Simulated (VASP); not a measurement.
**A vacancy on the Al site in TiAl3**

Aim: the formation energy and local structure of a vacancy on the Al site in TiAl3. The start is a computed cell from the Materials Project.

Program: VASP 6.6.1. Level of theory: LDA; plane waves and PAW (Ti, Al), in the first sound run; inputs show where later runs differ. Results are calculated unless marked as measured.

Most raw output is cut from this account.

## Step 1: The host crystal

Symmetry: I4/mmm, No. 139, tetragonal system. The conventional cell has a = 3.822 Å, b = 3.822 Å, c = 8.561 Å, α = 90.00°, β = 90.00°, γ = 90.00°. Ti has 12 Al at 2.70 to 2.87 Å nearest. Al has 8 Al at 2.70 to 2.87 Å and 4 Ti at 2.87 Å nearest. Al has 4 Ti at 2.70 Å and 8 Al at 2.87 Å nearest. Farther neighbours are not listed.

As a file:

```cif
data_structure
_symmetry_space_group_name_H-M 'P 1'
_symmetry_Int_Tables_number 1
_cell_length_a 5.0625
_cell_length_b 5.0625
_cell_length_c 5.0625
_cell_angle_alpha 135.642
_cell_angle_beta 135.642
_cell_angle_gamma 64.535
_cell_volume 62.54
loop_
_atom_site_label
_atom_site_type_symbol
_atom_site_fract_x
_atom_site_fract_y
_atom_site_fract_z
_atom_site_occupancy
Ti1 Ti 0.00000 0.00000 0.00000 1
Al2 Al 0.25000 0.75000 0.50000 1
Al3 Al 0.75000 0.25000 0.50000 1
Al4 Al 0.50000 0.50000 0.00000 1
```

## Step 2: The host at zero pressure

The later steps need the crystal at this functional's own lattice; a raised cutoff keeps the stress reliable while the cell changes.

File INCAR:

```
SYSTEM = TiAl3
PREC = Accurate
ENCUT = 350
EDIFF = 1E-06
NELM = 120
ISMEAR = 1
SIGMA = 0.15
LREAL = .FALSE.
ALGO = Normal
GGA = CA
NBANDS = 12
LASPH = .TRUE.
LORBIT = 11
LWAVE = .FALSE.
LCHARG = .FALSE.
KPAR = 4
IBRION = 2
NSW = 40
ISIF = 3
EDIFFG = -0.02
POTIM = 0.4
```

File POSCAR:

```
TiAl3
1.0
   -1.9111067713      1.9111067713      4.2806687947
    1.9111067713     -1.9111067713      4.2806687947
    1.9111067713      1.9111067713     -4.2806687947
Ti Al
1 3
Direct
    0.0000000000      0.0000000000      0.0000000000
    0.2500000000      0.7500000000      0.5000000000
    0.7500000000      0.2500000000      0.5000000000
    0.5000000000      0.5000000000      0.0000000000
```

File KPOINTS:

```
Automatic mesh
0
Gamma
9 9 9
0 0 0
```

The projector-augmented-wave data sets are Ti and Al (LDA family, release 64).

Started as:

```
$ mpirun -np 4 vasp_std
```

It took 40 s on 4 MPI ranks of AMD EPYC 7R43, shared host; peak memory 0.58 GiB; 2.6 min of CPU time.

This run has no spin polarisation. Its electron count is odd, so without a moment it is a metal by construction. The data set Ti keeps the semicore shell frozen, which is cheaper and a little less accurate. The run keeps the 16 symmetry operations of its start, so it cannot find a distortion of lower symmetry.

Step by step:

| step | energy less that of the first step (eV) | largest force (eV/Å) | pressure (GPa) | volume (Å³) |
| --- | --- | --- | --- | --- |
| 1 | 0.0000 | 0.0000 | -3.58 | 62.54 |
| 2 | -0.0212 | 0.0000 | 1.04 | 60.04 |
| 3 | -0.0229 | 0.0000 | 0.02 | 60.56 |

| conventional cell, symmetrised | before | after | change |
| --- | --- | --- | --- |
| a (Å) | 3.822 | 3.779 | -1.1 % |
| b (Å) | 3.822 | 3.779 | -1.1 % |
| c (Å) | 8.561 | 8.482 | -0.9 % |
| volume (Å³/atom) | 15.63 | 15.14 | -3.2 % |

Final coordinates:

```xyz
4
Lattice="-1.8894 1.8894 4.2411 1.8894 -1.8894 4.2411 1.8894 1.8894 -4.2411" Properties=species:S:1:pos:R:3 pbc="T T T"
Ti    0.0000    0.0000    0.0000
Al    1.8894    0.0000    2.1205
Al    0.0000    1.8894    2.1205
Al    0.0000    0.0000    4.2411
```

This step gave:

| Quantity | Value |
| --- | --- |
| electronic cycles | 24 |
| electrons | 13 |
| free energy (TOTEN) | -22.77 eV |
| energy at zero smearing | -22.77 eV |
| Fermi energy | 6.967 eV |
| metallic | yes |

The run ended after 3 ionic steps, 0.023 eV below its first step, once forces and stress met EDIFFG = -0.02.

## Step 3: The supercell without the defect

System of this step: TiAl3. The structure is tetragonal, space group I4/mmm (No. 139). The conventional cell has a = 3.779 Å, b = 3.779 Å, c = 8.482 Å, α = 90.00°, β = 90.00°, γ = 90.00°. Nearest to Ti lie 12 Al at 2.67 to 2.84 Å. Nearest to Al lie 8 Al at 2.67 to 2.84 Å and 4 Ti at 2.84 Å. Al has 4 Ti at 2.67 Å and 8 Al at 2.84 Å nearest. Farther neighbours are not listed.

The same cell, mesh and cutoff without the defect give the energy to subtract and, in a gapped host, the band edges to count from, so that most errors cancel.

File INCAR:

```
SYSTEM = TiAl3
PREC = Normal
ENCUT = 300
EDIFF = 1E-05
NELM = 120
ISMEAR = 1
SIGMA = 0.2
LREAL = Auto
ALGO = Fast
GGA = CA
NBANDS = 76
LASPH = .TRUE.
LORBIT = 11
LWAVE = .FALSE.
LCHARG = .FALSE.
KPAR = 4
```

File POSCAR:

```
TiAl3
1.0
   -3.7787338536      3.7787338536      8.4821216914
    3.7787338536     -3.7787338536      8.4821216914
    3.7787338536      3.7787338536     -8.4821216914
Ti Al
8 24
Direct
    0.0000000000      0.0000000000      0.0000000000
    0.0000000000      0.0000000000      0.5000000000
    0.0000000000      0.5000000000      0.0000000000
    0.0000000000      0.5000000000      0.5000000000
    0.5000000000      0.0000000000      0.0000000000
    0.5000000000      0.0000000000      0.5000000000
    0.5000000000      0.5000000000      0.0000000000
    0.5000000000      0.5000000000      0.5000000000
    0.1250000000      0.3750000000      0.2500000000
    0.1250000000      0.3750000000      0.7500000000
    0.1250000000      0.8750000000      0.2500000000
    0.1250000000      0.8750000000      0.7500000000
    0.6250000000      0.3750000000      0.2500000000
    0.6250000000      0.3750000000      0.7500000000
    0.6250000000      0.8750000000      0.2500000000
    0.6250000000      0.8750000000      0.7500000000
    0.3750000000      0.1250000000      0.2500000000
    0.3750000000      0.1250000000      0.7500000000
    0.3750000000      0.6250000000      0.2500000000
    0.3750000000      0.6250000000      0.7500000000
    0.8750000000      0.1250000000      0.2500000000
    0.8750000000      0.1250000000      0.7500000000
    0.8750000000      0.6250000000      0.2500000000
    0.8750000000      0.6250000000      0.7500000000
    0.2500000000      0.2500000000      0.0000000000
    0.2500000000      0.2500000000      0.5000000000
    0.2500000000      0.7500000000      0.0000000000
    0.2500000000      0.7500000000      0.5000000000
    0.7500000000      0.2500000000      0.0000000000
    0.7500000000      0.2500000000      0.5000000000
    0.7500000000      0.7500000000      0.0000000000
    0.7500000000      0.7500000000      0.5000000000
```

File KPOINTS:

```
Automatic mesh
0
Gamma
4 4 4
0 0 0
```

Started as:

```
$ mpirun -np 4 vasp_std
```

It took 3 min on 4 MPI ranks; peak memory 1.1 GiB; 12 min of CPU time.

This step gave:

```
electronic cycles       : 21
electrons               : 104
free energy (TOTEN)     : -182.1356 eV
energy at zero smearing : -182.1489 eV
Fermi energy            : 6.972 eV
```

The host is treated as a metal, as its relaxation found a gap under 0.3 eV or none, and only the neutral defect is run.

## Step 4: Reference Al

This step: LDA; plane waves and PAW (Al) (VASP 6.6.1).

System of this step: Al. Symmetry: Fm-3m, No. 225, cubic system. The conventional cell has a = 4.050 Å, b = 4.050 Å, c = 4.050 Å, α = 90.00°, β = 90.00°, γ = 90.00°. Nearest to Al lie 12 Al at 2.86 Å.

The reference for Al is its crystal, relaxed at the cutoff of the large cell.

File INCAR:

```
SYSTEM = Al
PREC = Normal
ENCUT = 300
EDIFF = 1E-05
NELM = 120
ISMEAR = 1
SIGMA = 0.1
LREAL = Auto
ALGO = Fast
GGA = CA
NBANDS = 7
LORBIT = 11
LWAVE = .FALSE.
LCHARG = .FALSE.
KPAR = 4
LASPH = .TRUE.
IBRION = 2
NSW = 25
ISIF = 3
EDIFFG = -0.02
POTIM = 0.4
```

File POSCAR:

```
Al
1.0
    0.0000000000      2.0250000000      2.0250000000
    2.0250000000      0.0000000000      2.0250000000
    2.0250000000      2.0250000000      0.0000000000
Al
1
Direct
    0.0000000000      0.0000000000      0.0000000000
```

File KPOINTS:

```
Automatic mesh
0
Gamma
11 11 11
0 0 0
```

Potentials, in the order of the species: Al (LDA family, release 64).

Started as:

```
$ mpirun -np 4 vasp_std
```

Elapsed: 1.8 s, on 4 MPI ranks; peak memory 0.26 GiB; 4.1 s of CPU time.

The k-mesh is coarse for a metal. The run keeps the 48 symmetry operations of its start, so it cannot find a distortion of lower symmetry.

The steps of the relaxation:

| step | energy less that of the first step (eV) | largest force (eV/Å) | pressure (GPa) | volume (Å³) |
| --- | --- | --- | --- | --- |
| 1 | 0.0000 | 0.0000 | -3.82 | 16.61 |
| 2 | -0.0097 | 0.0000 | -0.16 | 15.86 |

| conventional cell, symmetrised | before | after | change |
| --- | --- | --- | --- |
| a (Å) | 4.050 | 3.988 | -1.5 % |
| b (Å) | 4.050 | 3.988 | -1.5 % |
| c (Å) | 4.050 | 3.988 | -1.5 % |
| volume (Å³/atom) | 16.61 | 15.86 | -4.5 % |

Final coordinates:

```xyz
1
Lattice="0.0000 1.9940 1.9940 1.9940 0.0000 1.9940 1.9940 1.9940 0.0000" Properties=species:S:1:pos:R:3 pbc="T T T"
Al    0.0000    0.0000    0.0000
```

This step gave:

| Item | Value |
| --- | --- |
| electronic cycles | 13 |
| electrons | 3 |
| free energy (TOTEN) | -4.198 eV |
| energy at zero smearing | -4.197 eV |
| Fermi energy | 8.221 eV |

The run ended after 2 ionic steps, 0.010 eV below its first step, once forces and stress met EDIFFG = -0.02.

Energy at zero smearing: -4.19745 eV.

## Step 5: Reference Ti

This step: LDA; plane waves and PAW (Ti) (VASP 6.6.1).

System of this step: Ti. Symmetry: P6_3/mmc, No. 194, hexagonal system. The conventional cell has a = 2.950 Å, b = 2.950 Å, c = 4.685 Å, α = 90.00°, β = 90.00°, γ = 120.00°. Ti has 12 Ti at 2.90 to 2.95 Å nearest.

Ti is not exchanged here; its energy serves the host's formation enthalpy.

INCAR: that of step 4 with these lines changed.

```diff
@@ -1,2 +1,2 @@
-SYSTEM = Al
+SYSTEM = Ti
 PREC = Normal
@@ -10,3 +10,4 @@
 GGA = CA
-NBANDS = 7
+NBANDS = 10
+LASPH = .TRUE.
 LORBIT = 11
@@ -15,3 +16,2 @@
 KPAR = 4
-LASPH = .TRUE.
 IBRION = 2
```

File POSCAR:

```
Ti
1.0
    2.9500000000      0.0000000000      0.0000000000
   -1.4750000000      2.5547749412      0.0000000000
    0.0000000000      0.0000000000      4.6846000000
Ti
2
Direct
    0.0000000000      0.0000000000      0.0000000000
    0.3333333333      0.6666666667      0.5000000000
```

File KPOINTS:

```
Automatic mesh
0
Gamma
10 10 6
0 0 0
```

PAW data sets: Ti (LDA family, release 64).

Started as:

```
$ mpirun -np 4 vasp_std
```

The job ended after 9.8 s (4 MPI ranks; peak memory 0.31 GiB; 36 s of CPU time).

After so large a change of volume the plane waves of the start cell no longer fit, so the final stress carries a basis-set error. The run keeps the 24 symmetry operations of its start, so it cannot find a distortion of lower symmetry.

Step by step:

| step | energy less that of the first step (eV) | largest force (eV/Å) | pressure (GPa) | volume (Å³) |
| --- | --- | --- | --- | --- |
| 1 | 0.0000 | 0.0000 | -11.36 | 35.31 |
| 2 | -0.1091 | 0.0000 | 6.41 | 30.43 |
| 3 | -0.1353 | 0.0000 | 0.02 | 31.80 |
| 4 | -0.1352 | 0.0000 | -0.30 | 31.87 |
| 5 | -0.1355 | 0.0000 | -0.21 | 31.87 |
| 6 | -0.1357 | 0.0000 | -0.18 | 31.86 |

| conventional cell, symmetrised | before | after | change |
| --- | --- | --- | --- |
| a (Å) | 2.950 | 2.861 | -3.0 % |
| b (Å) | 2.950 | 2.861 | -3.0 % |
| c (Å) | 4.685 | 4.496 | -4.0 % |
| volume (Å³/atom) | 17.65 | 15.93 | -9.8 % |

The relaxed structure:

```
Ti
1.0
     2.86058    0.00000    0.00000
    -1.43029    2.47733    0.00000
     0.00000    0.00000    4.49625
Ti
2
Cartesian
  0.0000 0.0000 0.0000
  0.0000 1.6516 2.2481
```

Numbers from this step:

```
electronic cycles       : 39
electrons               : 8
free energy (TOTEN)     : -17.06 eV
energy at zero smearing : -17.06 eV
Fermi energy            : 3.511 eV
```

The run ended after 6 ionic steps, 0.136 eV below its first step, once forces and stress met EDIFFG = -0.02.

Energy at zero smearing: -17.06259 eV.

## Step 6: The defect cell

This step: LDA; plane waves and PAW (Ti, Al) (VASP 6.6.1).

System of this step: Ti8Al23. The cell holds 31 atoms: 8 Ti and 23 Al. Its edges and angles: a = 10.025 Å, b = 10.025 Å, c = 10.025 Å, α = 135.7°, β = 135.7°, γ = 64.4°. It derives from TiAl3. Nearest the centre at fractional (0.125, 0.375, 0.250): Al16 at 2.67 Å, Al22 at 2.67 Å, Al21 at 2.67 Å, Al19 at 2.67 Å, Ti8 at 2.84 Å, Ti1 at 2.84 Å, Ti4 at 2.84 Å, Ti3 at 2.84 Å.

The host is treated as a metal, since its gap is under 0.3 eV or closed. The run keeps 8 symmetry operations, which cuts the number of k-points but bars distortions that break them. The atoms relax at the host's fixed cell.

File INCAR:

```
SYSTEM = Ti8Al23
PREC = Normal
ENCUT = 300
EDIFF = 1E-05
NELM = 120
ISMEAR = 1
SIGMA = 0.2
LREAL = Auto
ALGO = Fast
GGA = CA
NBANDS = 72
LASPH = .TRUE.
LORBIT = 11
LWAVE = .FALSE.
LCHARG = .TRUE.
KPAR = 4
IBRION = 2
NSW = 50
ISIF = 2
EDIFFG = -0.03
POTIM = 0.4
MAXMIX = 40
ISYM = 2
```

File POSCAR:

```
Ti8Al23
1.0
   -3.7787338536      3.7787338536      8.4821216914
    3.7787338536     -3.7787338536      8.4821216914
    3.7787338536      3.7787338536     -8.4821216914
Ti Al
8 23
Direct
    0.0000000000      0.0000000000      0.0000000000
    0.0000000000      0.0000000000      0.5000000000
    0.0000000000      0.5000000000      0.0000000000
    0.0000000000      0.5000000000      0.5000000000
    0.5000000000      0.0000000000      0.0000000000
    0.5000000000      0.0000000000      0.5000000000
    0.5000000000      0.5000000000      0.0000000000
    0.5000000000      0.5000000000      0.5000000000
    0.1250000000      0.3750000000      0.7500000000
    0.1250000000      0.8750000000      0.2500000000
    0.1250000000      0.8750000000      0.7500000000
    0.6250000000      0.3750000000      0.2500000000
    0.6250000000      0.3750000000      0.7500000000
    0.6250000000      0.8750000000      0.2500000000
    0.6250000000      0.8750000000      0.7500000000
    0.3750000000      0.1250000000      0.2500000000
    0.3750000000      0.1250000000      0.7500000000
    0.3750000000      0.6250000000      0.2500000000
    0.3750000000      0.6250000000      0.7500000000
    0.8750000000      0.1250000000      0.2500000000
    0.8750000000      0.1250000000      0.7500000000
    0.8750000000      0.6250000000      0.2500000000
    0.8750000000      0.6250000000      0.7500000000
    0.2500000000      0.2500000000      0.0000000000
    0.2500000000      0.2500000000      0.5000000000
    0.2500000000      0.7500000000      0.0000000000
    0.2500000000      0.7500000000      0.5000000000
    0.7500000000      0.2500000000      0.0000000000
    0.7500000000      0.2500000000      0.5000000000
    0.7500000000      0.7500000000      0.0000000000
    0.7500000000      0.7500000000      0.5000000000
```

File KPOINTS:

```
Automatic mesh
0
Gamma
4 4 4
0 0 0
```

PAW data sets: Ti and Al (LDA family, release 64).

Started as:

```
$ mpirun -np 4 vasp_std
```

Elapsed: 9 min, on 4 MPI ranks; peak memory 1.2 GiB; 36 min of CPU time.

The run keeps the 8 symmetry operations of its start, so it cannot find a distortion of lower symmetry.

[end of part 1 of 2]

[Lines on the potential files, build, host, timing and source positions are cut from VASP's logs without a mark.]

[Logs are printed without paths, hosts, clocks, repeated set-up lines and the standing remarks that a program may print on its own settings, such as how far it seeks lower states.]

[Hosts, paths, dates, database ids (printed as entryN), source tags and the programs' standing remarks are cut or masked in the printed files.]

[Runs that stopped without an error message from VASP are left out.]

[In band tables of VASP the shares of atoms and orbitals are scaled to a sum of 1 inside the atoms' spheres.]
